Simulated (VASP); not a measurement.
Here is a VASP 6.6.1 calculation.

File INCAR:

```
SYSTEM = Na8Au3
ALGO = Fast
EDIFF = 1E-6
ENCUT = 520
GGA = PE
ISIF = 2
ISMEAR = 0
LASPH = .True.
LCHARG = .False.
LREAL = .False.
LWAVE = .False.
NBANDS = 56
NELM = 100
PREC = Accurate
SIGMA = 0.1
```

The input KPOINTS:

```
k-points
0
Gamma
  2 3 3
  0 0 0
```

POSCAR

```
Na8Au3
1.0
    0.0000000000     -0.0000007400     11.2099220000
    3.7642150000     -3.7642151900      2.8024802500
    3.7642150000      3.7642151900     -2.8024802500
Au Na
3 8
Direct
    0.1127119463     -0.0019449053     -0.0031084723
    0.6034266101      0.0028565788      0.0017494281
    0.8693070215     -0.0077209510      0.0127241190
    0.3326990154      0.5431472176      0.8233504453
    0.0941519025      0.1467830610      0.5126027605
    0.1700707695      0.4804459640      0.1361484654
    0.4117200514      0.8487300300      0.4529137390
    0.8285286565      0.5069037574      0.8617364505
    0.5870020222      0.1724630014      0.5295609266
    0.6717025300      0.4738968746      0.1825156842
    0.9060668871      0.8396206467      0.5002231189
```

Potentials or basis: VASP PAW PBE potentials, release 64 (Au, Na_pv).

Launch:

```bash
$ cat potpaw_PBE.64/Au/POTCAR potpaw_PBE.64/Na_pv/POTCAR > POTCAR
$ mpirun -np 1 vasp_std > vasp.out
```

(1) Estimate the band gap on the k mesh.

(2) Estimate the largest force.

(3) What does it give for the pressure?

Results:

(1) none (metal or under the smearing width).

(2) 0.149 eV/Å.

(3) -0.5 GPa.

Caveat: the k mesh is coarse (spacing up to 0.39 Å⁻¹), so the values aren't converged.

Cost: the PBE single point behind this (11 atoms in its input) took 2.3 min (wall time) on one MPI rank of Intel Xeon 6975P-C (Granite Rapids). The host was shared, so the time is rough.
